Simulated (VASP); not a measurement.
Here is a VASP 6.6.1 calculation.

The input INCAR:

```
ALGO     = Fast           # electronic algorithm
EDIFF    = 1E-7           # SCF threshold, eV
ENCUT    = 520            # plane-wave cutoff, eV
GGA      = PS             # functional
ISIF     = 2              # what is computed and relaxed
ISMEAR   = 0              # smearing method
LASPH    = T              # aspherical terms in the spheres
LCHARG   = F              # write CHGCAR
LREAL    = F              # projectors in reciprocal space
LWAVE    = F              # write WAVECAR
NBANDS   = 54             # bands
NELM     = 60             # most SCF steps
PREC     = Accurate       # precision mode
SIGMA    = 0.1            # smearing width, eV
```

Contents of KPOINTS:

```
k-points
0
Gamma
  12 12 2
```

Contents of POSCAR:

```
AlW
1.0
    2.8270069230      0.0000000000      0.0000000000
    0.0000000000      2.8270069230      0.0000000000
   14.2517734020     14.2517734020     20.0154989959
W Al
5 5
Direct
    0.3740652399      0.3740652399      0.0249806413
    0.3705791355      0.3705791355      0.1248530335
    0.3670930312      0.3670930312      0.2247254256
    0.3636069268      0.3636069268      0.3245978178
    0.3601208224      0.3601208224      0.4244702100
    0.3601208224      0.3601208224      0.5244702100
    0.3636069268      0.3636069268      0.6245978178
    0.3670930312      0.3670930312      0.7247254256
    0.3705791355      0.3705791355      0.8248530335
    0.3740652399      0.3740652399      0.9249806413
```

Potentials or basis: VASP PAW PBE potentials, release 64 (W_sv, Al).

Launch:

```bash
$ cat potpaw_PBE.64/W_sv/POTCAR potpaw_PBE.64/Al/POTCAR > POTCAR
$ mpirun -np 1 vasp_std > vasp.out
```

Question: What does it give for the pressure?

Answer: -1.7 GPa.

Question: Predict the band gap on the k mesh.

Answer: None (metal or under the smearing width).

Forces on the atoms (eV/Å):
```
W   -0.015 -0.015 -0.928
W   -0.002 -0.002  0.661
W    0.000  0.000  0.000
W    0.002  0.002 -0.661
W    0.015  0.015  0.928
Al  -0.007 -0.007 -0.613
Al   0.010  0.010  0.118
Al   0.000  0.000  0.000
Al  -0.010 -0.010 -0.118
Al   0.007  0.007  0.613
```

Caveat: the PAW data sets were made with another functional, which shifts forces and pressure a little. Spin-orbit coupling is left out, which matters for the levels of W.

The PBEsol single point behind this (10 atoms in its input) took 24 min of wall time on one MPI rank of Intel Xeon Platinum 8488C (Sapphire Rapids). The host was shared with other jobs.
